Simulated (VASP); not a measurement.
# VSe2: the relaxed cell at several levels

Which functional gives the lattice of VSe2 as experiment finds it, and is a dearer one worth its cost? The levels: LDA, PBEsol, r2SCAN, r2SCAN + rVV10, BLYP + D3(BJ), AM05 and HSE06. LASPH is on for some levels and off for others; the table marks which. The start is a cell from a database of measured crystal structures.

Calculated with VASP 6.6.1; LDA, spin-polarised from a ferromagnetic start (one magnetic atom a cell); plane waves and PAW (V_sv, Se), in the first sound run; inputs show where later runs differ.

Experimental background.

For VSe2, 1T polytype (polycrystalline, solid-state reaction, 300 K), “Signatures of the Kondo effect in VSe2” (2017, arxiv:1709.00594) gives, by powder X-ray diffraction: lattice constant a (a, hexagonal cell) 3.35844 ± 3e-05 Å [polycrystalline sample with preferred orientation; room temperature]; lattice constant c (c, hexagonal cell) 6.10141 ± 5e-05 Å [polycrystalline sample with preferred orientation; room temperature].

The database entry behind the starting cell differs from later determinations by our own check (c about 0.5 % long), so it need not match the best structure at ambient conditions.

### Step 1. Set-up

Before any relaxation, the start is as follows. The structure is trigonal, space group P-3m1 (No. 164). Conventional cell: a = 3.355 Å, b = 3.355 Å, c = 6.134 Å, α = 90.00°, β = 90.00°, γ = 120.00°. Nearest to V lie 6 Se at 2.47 Å. Se has 3 V at 2.47 Å nearest. Farther neighbours and most contacts between anions are not listed.

### Step 2. Relaxation with LDA

The start need not lie at this functional's minimum. ISIF = 3 frees volume, shape and positions, and EDIFFG sets the threshold on forces and stress at which the search stops. LDA, the lowest rung, knows the local density alone.

File INCAR:

```
SYSTEM = VSe2
PREC = Accurate
ENCUT = 520
EDIFF = 1E-06
NELM = 100
ISMEAR = -1
SIGMA = 0.05
LREAL = .FALSE.
ALGO = Normal
GGA = CA
NBANDS = 20
ISPIN = 2
MAGMOM = 2 0 0
LMAXMIX = 4
LORBIT = 11
LWAVE = .FALSE.
LCHARG = .FALSE.
KPAR = 4
IBRION = 2
NSW = 60
ISIF = 3
EDIFFG = -0.01
```

File POSCAR:

```
VSe2
1.0
    3.3550000000      0.0000000000      0.0000000000
   -1.6775000000      2.9055152297      0.0000000000
    0.0000000000      0.0000000000      6.1340000000
V Se
1 2
Direct
    0.0000000000      0.0000000000      0.0000000000
    0.3333333333      0.6666666667      0.2500000000
    0.6666666667      0.3333333333      0.7500000000
```

File KPOINTS:

```
Automatic mesh
0
Gamma
9 9 5
0 0 0
```

Potentials, in the order of the species: V_sv and Se (PBE family, release 64).

Command:

```bash
$ mpirun -np 4 vasp_std
```

The program printed:

```text
[banner, memory and clock lines left out]
running    4 mpi-ranks, on    1 nodes
 distrk:  each k-point on    1 cores,    4 groups
 distr:  one band on    1 cores,    1 groups

 POSCAR found type information on POSCAR V Se
 POSCAR found :  2 types and       3 ions
|                                                                             |
|               ----> ADVICE to this user running VASP <----                  |
|                                                                             |
|     You enforced a specific xc type in the INCAR file but a different       |
|     [... a line on the potential file left out ...]
|     I HOPE YOU KNOW WHAT YOU ARE DOING!                                     |
|                                                                             |

 LDA part: xc-table for (Slater(with rela. corr.)+CA(PZ))
 , standard interpolation
 POSCAR, INCAR and KPOINTS ok, starting setup
 FFT: planning ... GRIDC
 FFT: planning ... GRID_SOFT
 FFT: planning ... GRID
 WAVECAR not read
 entering main loop
       N       E                     dE             d eps       ncg     rms          rms(c)
DAV:   1     0.194537439191E+03    0.19454E+03   -0.11976E+04  4040   0.117E+03
DAV:   2    -0.116706066188E+02   -0.20621E+03   -0.20003E+03  4300   0.322E+02
DAV:   3    -0.228759173384E+02   -0.11205E+02   -0.11031E+02  4712   0.726E+01
DAV:   4    -0.230219400150E+02   -0.14602E+00   -0.14588E+00  4556   0.847E+00
DAV:   5    -0.230230411833E+02   -0.11012E-02   -0.11011E-02  4692   0.822E-01    0.224E+01
DAV:   6    -0.260241391254E+02   -0.30011E+01   -0.71434E+01  4148   0.501E+01    0.251E+01
DAV:   7    -0.213016547419E+02    0.47225E+01   -0.85302E+01  4656   0.549E+01    0.102E+01
DAV:   8    -0.205864681135E+02    0.71519E+00   -0.30326E+00  4364   0.109E+01    0.442E+00
DAV:   9    -0.204640845387E+02    0.12238E+00   -0.51923E-01  4596   0.445E+00    0.110E+00
DAV:  10    -0.204591809188E+02    0.49036E-02   -0.37255E-02  4508   0.117E+00    0.526E-01
DAV:  11    -0.204571706509E+02    0.20103E-02   -0.63370E-03  4368   0.412E-01    0.132E-01
DAV:  12    -0.204573367054E+02   -0.16605E-03   -0.55925E-04  4480   0.156E-01    0.850E-02
DAV:  13    -0.204573775353E+02   -0.40830E-04   -0.21046E-04  4600   0.744E-02    0.626E-02
DAV:  14    -0.204574507184E+02   -0.73183E-04   -0.14470E-04  4784   0.563E-02    0.541E-02
DAV:  15    -0.204574928556E+02   -0.42137E-04   -0.59549E-05  4876   0.345E-02    0.451E-02
DAV:  16    -0.204575795083E+02   -0.86653E-04   -0.36956E-04  4660   0.866E-02    0.346E-02
DAV:  17    -0.204576435823E+02   -0.64074E-04   -0.41451E-04  4868   0.906E-02    0.235E-02
DAV:  18    -0.204576746836E+02   -0.31101E-04   -0.27615E-04  4808   0.718E-02    0.140E-02
DAV:  19    -0.204576882019E+02   -0.13518E-04   -0.32501E-04  4804   0.776E-02    0.453E-03
DAV:  20    -0.204576891531E+02   -0.95119E-06   -0.10657E-05  4460   0.192E-02    0.489E-03
DAV:  21    -0.204576891407E+02    0.12375E-07   -0.14278E-07  2252   0.250E-03
   1 F= -.20457689E+02 E0= -.20446146E+02  d E =-.204577E+02  mag=     0.0009
 curvature:   0.00 expect dE= 0.000E+00 dE for cont linesearch  0.000E+00
 trial: gam= 0.00000 g(F)=  0.591E-04 g(S)=  0.156E+00 ort = 0.000E+00 (trialstep = 0.100E+01)
 search vector abs. value=  0.157E+00
 bond charge predicted
       N       E                     dE             d eps       ncg     rms          rms(c)
DAV:   1    -0.226379819720E+02   -0.21803E+01   -0.40114E+01  4016   0.690E+01    0.158E+01
DAV:   2    -0.237094684689E+02   -0.10715E+01   -0.40094E+01  4152   0.454E+01    0.174E+01
DAV:   3    -0.208749572071E+02    0.28345E+01   -0.37450E+01  4504   0.379E+01    0.584E+00
DAV:   4    -0.205038240123E+02    0.37113E+00   -0.19963E+00  4176   0.108E+01    0.148E+00
DAV:   5    -0.204892650810E+02    0.14559E-01   -0.93170E-02  5248   0.206E+00    0.726E-01
DAV:   6    -0.204872674930E+02    0.19976E-02   -0.84017E-03  4464   0.765E-01    0.301E-01
DAV:   7    -0.204862247747E+02    0.10427E-02   -0.45731E-03  4432   0.470E-01    0.805E-02
DAV:   8    -0.204862434168E+02   -0.18642E-04   -0.87337E-04  4456   0.175E-01    0.727E-02
DAV:   9    -0.204862024472E+02    0.40970E-04   -0.17545E-04  4336   0.872E-02    0.171E-02
DAV:  10    -0.204862019100E+02    0.53712E-06   -0.91676E-06  4536   0.156E-02
   2 F= -.20486202E+02 E0= -.20476623E+02  d E =-.285128E-01  mag=     0.0000
[... from here on, the cycles between the ionic steps are left out ...]
   3 F= -.20507430E+02 E0= -.20497200E+02  d E =-.497409E-01  mag=     0.0000
   4 F= -.20526739E+02 E0= -.20516435E+02  d E =-.193086E-01  mag=     0.0000
   5 F= -.20526998E+02 E0= -.20516664E+02  d E =-.195681E-01  mag=    -0.0000
   6 F= -.20528260E+02 E0= -.20517958E+02  d E =-.126145E-02  mag=    -0.0000
   7 F= -.20531238E+02 E0= -.20521007E+02  d E =-.423985E-02  mag=    -0.0000
   8 F= -.20533326E+02 E0= -.20523045E+02  d E =-.632774E-02  mag=     0.0000
   9 F= -.20533890E+02 E0= -.20523618E+02  d E =-.564041E-03  mag=     0.0000
  10 F= -.20534550E+02 E0= -.20524260E+02  d E =-.122400E-02  mag=     0.0000
  11 F= -.20534629E+02 E0= -.20524358E+02  d E =-.793443E-04  mag=     0.0000
  12 F= -.20534795E+02 E0= -.20524575E+02  d E =-.245500E-03  mag=    -0.0000
  13 F= -.20534798E+02 E0= -.20524658E+02  d E =-.248547E-03  mag=    -0.0000
 curvature:  -0.28 expect dE=-0.280E-04 dE for cont linesearch -0.128E-04
 ZBRENT: bracketing found
 ZBRENT: interpolating
 opt :   1.4275  next Energy=   -20.534851 (dE=-0.301E-03)
 bond charge predicted
       N       E                     dE             d eps       ncg     rms          rms(c)
DAV:   1    -0.205354239927E+02   -0.62534E-03   -0.24770E-02  4176   0.164E+00    0.180E-01
DAV:   2    -0.205350216947E+02    0.40230E-03   -0.21125E-03  4240   0.301E-01    0.118E-01
DAV:   3    -0.205350073926E+02    0.14302E-04   -0.21167E-03  4376   0.316E-01    0.106E-01
DAV:   4    -0.205348554728E+02    0.15192E-03   -0.70696E-04  4424   0.164E-01    0.181E-02
DAV:   5    -0.205348527380E+02    0.27348E-05   -0.19836E-05  4496   0.303E-02    0.607E-03
DAV:   6    -0.205348524037E+02    0.33426E-06   -0.93118E-07  2496   0.577E-03
  14 F= -.20534852E+02 E0= -.20524678E+02  d E =-.302519E-03  mag=     0.0000
 curvature:  -1.16 expect dE=-0.195E-06 dE for cont linesearch -0.118E-06
 trial: gam= 0.00000 g(F)=  0.275E-08 g(S)=  0.165E-06 ort =-0.853E-05 (trialstep = 0.446E+00)
 search vector abs. value=  0.168E-06
 reached required accuracy - stopping structural energy minimisation
```

It took 1.9 min on 4 MPI ranks of Intel Xeon 6975P-C (Granite Rapids), shared host; peak memory 1 GiB; 7.4 min of CPU time.

The logs omit lines about the potential files and the build; timing stands in the text.

OUTCAR, selected parts (step 2):

```text
ion  position               nearest neighbor table
   1  0.000  0.000  0.000-   2 2.47   3 2.47   3 2.47   2 2.47   3 2.47   2 2.47
   2  0.333  0.667  0.250-   1 2.47   1 2.47   1 2.47
   3  0.667  0.333  0.750-   1 2.47   1 2.47   1 2.47

  LATTYP: Found a hexagonal cell.
 ALAT       =     3.3550000000
 C/A-ratio  =     1.8283159463

 Subroutine GETGRP returns: Found 12 space group operations
 (whereof 12 operations were pure point group operations)

The static configuration has the point symmetry D_3d.

 Found     50 irreducible k-points:

   k-points           NKPTS =     50   k-points in BZ     NKDIM =     50   number of bands    NBANDS=     20

   dimension x,y,z NGX =    28 NGY =   28 NGZ =   48
   dimension x,y,z NGXF=    56 NGYF=   56 NGZF=   96

   ENCUT  =  520.0 eV  38.22 Ry    6.18 a.u.   6.24  6.24 11.41*2*pi/ulx,y,z

   NELECT =      25.0000    total number of electrons

 k-points in reciprocal lattice and weights: Automatic mesh
   0.00000000  0.00000000  0.00000000       0.002
   0.11111111  0.00000000  0.00000000       0.015
   0.22222222 -0.00000000  0.00000000       0.015
   0.33333333  0.00000000  0.00000000       0.015
   0.44444444 -0.00000000  0.00000000       0.015
   0.11111111  0.11111111  0.00000000       0.015
   0.22222222  0.11111111  0.00000000       0.030
   0.33333333  0.11111111  0.00000000       0.030
   0.44444444  0.11111111  0.00000000       0.015
[...]
-0.22222222 -0.44444444  0.40000000       0.030
   0.33333333  0.33333333  0.40000000       0.010

 average (electrostatic) potential at core
       1 -74.0578       2 -51.9344       3 -51.9344

 E-fermi :   6.1970

 spin component 1
 k-point     1 :       0.0000    0.0000    0.0000
  band No.  band energies     occupation
    ...
      9       3.8190      1.00000
     10       5.7907      0.99970
     11       5.9926      0.98348
     12       6.0842      0.90508
     13       6.0842      0.90508
     14       7.3212      0.00000
     15       7.3212      0.00000
     16       9.5445      0.00000
     17       9.5445      0.00000
     18      12.7634      0.00000
    ...

 k-point     2 :       0.1111    0.0000    0.0000
  band No.  band energies     occupation
    ...
      9       3.8633      1.00000
     10       5.2493      1.00000
     11       5.7412      0.99989
     12       5.8221      0.99945
     13       6.0638      0.93479
     14       6.9788      0.00000
     15       7.4362      0.00000
     16       9.0436      0.00000
     17       9.4770      0.00000
     18      13.6088      0.00000
    ...

 k-point     3 :       0.2222   -0.0000    0.0000
  band No.  band energies     occupation
    ...
      9       3.3853      1.00000
     10       3.9097      1.00000
     11       5.2402      1.00000
     12       5.3295      1.00000
     13       5.7532      0.99986
     14       6.9592      0.00000
     15       7.3645      0.00000
     16       9.0833      0.00000
     17       9.5056      0.00000
     18      13.8249      0.00000
    ...

 k-point     4 :       0.3333    0.0000    0.0000
  band No.  band energies     occupation
    ...
      9       2.0168      1.00000
     10       3.7979      1.00000
     11       4.1557      1.00000
     12       5.0070      1.00000
     13       5.6254      0.99999
     14       7.1724      0.00000
     15       7.2579      0.00000
     16       9.3798      0.00000
     17       9.6371      0.00000
     18      13.1622      0.00000
    ...

 k-point     5 :       0.4444   -0.0000    0.0000
  band No.  band energies     occupation
    ...
      9       2.3683      1.00000
     10       3.2082      1.00000
     11       3.6443      1.00000
     12       4.9603      1.00000
     13       5.5411      1.00000
     14       7.0965      0.00000
     15       7.5310      0.00000
     16       9.0534      0.00000
     17       9.7192      0.00000
     18      12.6158      0.00000
    ...

 k-point     6 :       0.1111    0.1111    0.0000
  band No.  band energies     occupation
    ...
      9       3.7768      1.00000
     10       4.2272      1.00000
     11       4.8019      1.00000
     12       5.7647      0.99982
     13       5.8999      0.99738
     14       7.0328      0.00000
     15       7.3710      0.00000
     16       8.9708      0.00000
     17       9.3190      0.00000
     18      14.2747      0.00000
    ...

  Total        0.0001510      0.0001510     -0.0031971     -0.0000000      0.0000000      0.0000000
  in kB        0.0044213      0.0044213     -0.0936288     -0.0000000      0.0000000      0.0000000
  external PRESSURE =      -0.0282621 kB  Pullay stress =       0.0000000 kB

  energy-cutoff  :      520.00
  volume of cell :       54.71
      direct lattice vectors                 reciprocal lattice vectors
     3.256520502 -0.000000000 -0.000000000     0.307076218  0.177290537  0.000000000
    -1.628260251  2.820229483  0.000000000     0.000000000  0.354581074  0.000000000
    -0.000000000 -0.000000000  5.956808581     0.000000000 -0.000000000  0.167875127

 POSITION                                       TOTAL-FORCE (eV/Angst)
 -----------------------------------------------------------------------------------
      0.00000      0.00000      0.00000        -0.000000      0.000000     -0.000000
     -0.00000      1.88015      1.55898         0.000000     -0.000000      0.000169
      1.62826      0.94008      4.39783         0.000000      0.000000     -0.000169
 -----------------------------------------------------------------------------------
    total drift:                               -0.000000      0.000000      0.000000

  FREE ENERGIE OF THE ION-ELECTRON SYSTEM (eV)
  ---------------------------------------------------
  free  energy   TOTEN  =       -20.5348524037 eV

  energy  without entropy=      -20.5145034753  energy(sigma->0) =      -20.52467794

 reached required accuracy - stopping structural energy minimisation

 total charge
# of ion       s       p       d       tot
------------------------------------------
    1        2.250   6.237   3.146  11.633
    2        1.488   2.319   0.062   3.868
    3        1.488   2.319   0.062   3.868
--------------------------------------------------
tot          5.225  10.875   3.269  19.370

 magnetization (x)
# of ion       s       p       d       tot
------------------------------------------
    1        0.000   0.000   0.000   0.000
    2        0.000  -0.000   0.000  -0.000
    3        0.000  -0.000   0.000  -0.000
--------------------------------------------------
tot          0.000  -0.000   0.000   0.000

[... 3 further parts left out ...]
```

CONTCAR:

```
VSe2
   1.00000000000000
     3.2565205024990505   -0.0000000000000000   -0.0000000000000000
    -1.6282602512495252    2.8202294831119681    0.0000000000000000
    -0.0000000000000000   -0.0000000000000003    5.9568085808974036
  V               Se
     1     2
Direct
     0.0000000000000000    0.0000000000000000    0.0000000000000000
     0.3333333332999970    0.6666666667000030    0.2617144882043572
     0.6666666667000030    0.3333333332999970    0.7382855117956425
```

The moments of the start collapse, so the state is non-magnetic; other starts or orders were not tried. The k-mesh is coarse for a metal. The bonds form layers, held to each other by dispersion, which LDA lacks; its overbinding stands in for it by accident. The PAW data sets were made with PBE, though LDA sets exist; this is a small mismatch. After so large a change of volume the plane waves of the start cell no longer fit, so the final stress carries a basis-set error. The run keeps the 12 symmetry operations of its start, so it cannot find a distortion of lower symmetry.

Step by step:

```csv
step,energy less that of the first step (eV),largest force (eV/Å),pressure (GPa),volume (Å³)
1,0.0000,0.0248,-4.52,59.79
2,-0.0285,0.8481,4.26,55.05
3,-0.0497,0.4861,0.48,56.85
4,-0.0691,0.1266,-0.03,56.27
5,-0.0693,0.0821,-0.08,56.20
6,-0.0706,0.0675,-0.17,56.12
7,-0.0735,0.0239,-0.46,55.87
8,-0.0756,0.0627,-0.95,55.36
9,-0.0762,0.0443,-0.74,55.20
10,-0.0769,0.0064,-0.18,54.76
11,-0.0769,0.0055,-0.14,54.76
12,-0.0771,0.0027,-0.04,54.73
13,-0.0771,0.0030,0.10,54.69
14,-0.0772,0.0002,0.00,54.71
```

```csv
"conventional cell, symmetrised",before,after,change
a (Å),3.355,3.257,-2.9 %
b (Å),3.355,3.257,-2.9 %
c (Å),6.134,5.957,-2.9 %
volume (Å³/atom),19.93,18.24,-8.5 %
```

The atoms that moved most (Å, as changes of fractional coordinates times the final cell):

```
atom     dx     dy      dz  length
 Se2  0.000  0.000   0.070   0.070
 Se3  0.000  0.000  -0.070   0.070
```

The relaxed structure:

```xyz
3
Lattice="3.2565 0.0000 0.0000 -1.6283 2.8202 0.0000 0.0000 0.0000 5.9568" Properties=species:S:1:pos:R:3 pbc="T T T"
V     0.0000    0.0000    0.0000
Se    0.0000    1.8802    1.5590
Se    1.6283    0.9401    4.3978
```

Numbers from this step:

* electrons: 25
* bands: 20
* irreducible k-points: 50
* symmetry operations: 12
* free energy (TOTEN): -20.53 eV
* energy at zero smearing: -20.52 eV
* Fermi energy: 6.197 eV
* pressure: -0.002826 GPa
* metallic: yes
* SCF cycles over all ionic steps: 114

The spin moment in the PAW sphere vanishes on all atoms.

It ends with forces under 0.001 eV/Å and a pressure of 0.00 GPa. The volume lies -8.5 % from that of the database's start, which holds the thermal and zero-point expansion of its experiment. LDA is known to overbind. The conventional cell has a = 3.257 and c = 5.957 Å. The moments are lost on the way, which shrinks a magnet's cell; a magnetic solution may have been missed.

[end of part 1 of 4]

[Lines on the potential files, build, host, timing and source positions are cut from VASP's logs without a mark.]

[Logs are printed without paths, hosts, clocks, repeated set-up lines and the standing remarks that a program may print on its own settings, such as how far it seeks lower states.]

[Hosts, paths, dates, database ids (printed as entryN), source tags and the programs' standing remarks are cut or masked in the printed files.]

[A measured line is paired with the nearest computed mode of its activity, which favours agreement.]

[In band tables of VASP the shares of atoms and orbitals are scaled to a sum of 1 inside the atoms' spheres.]
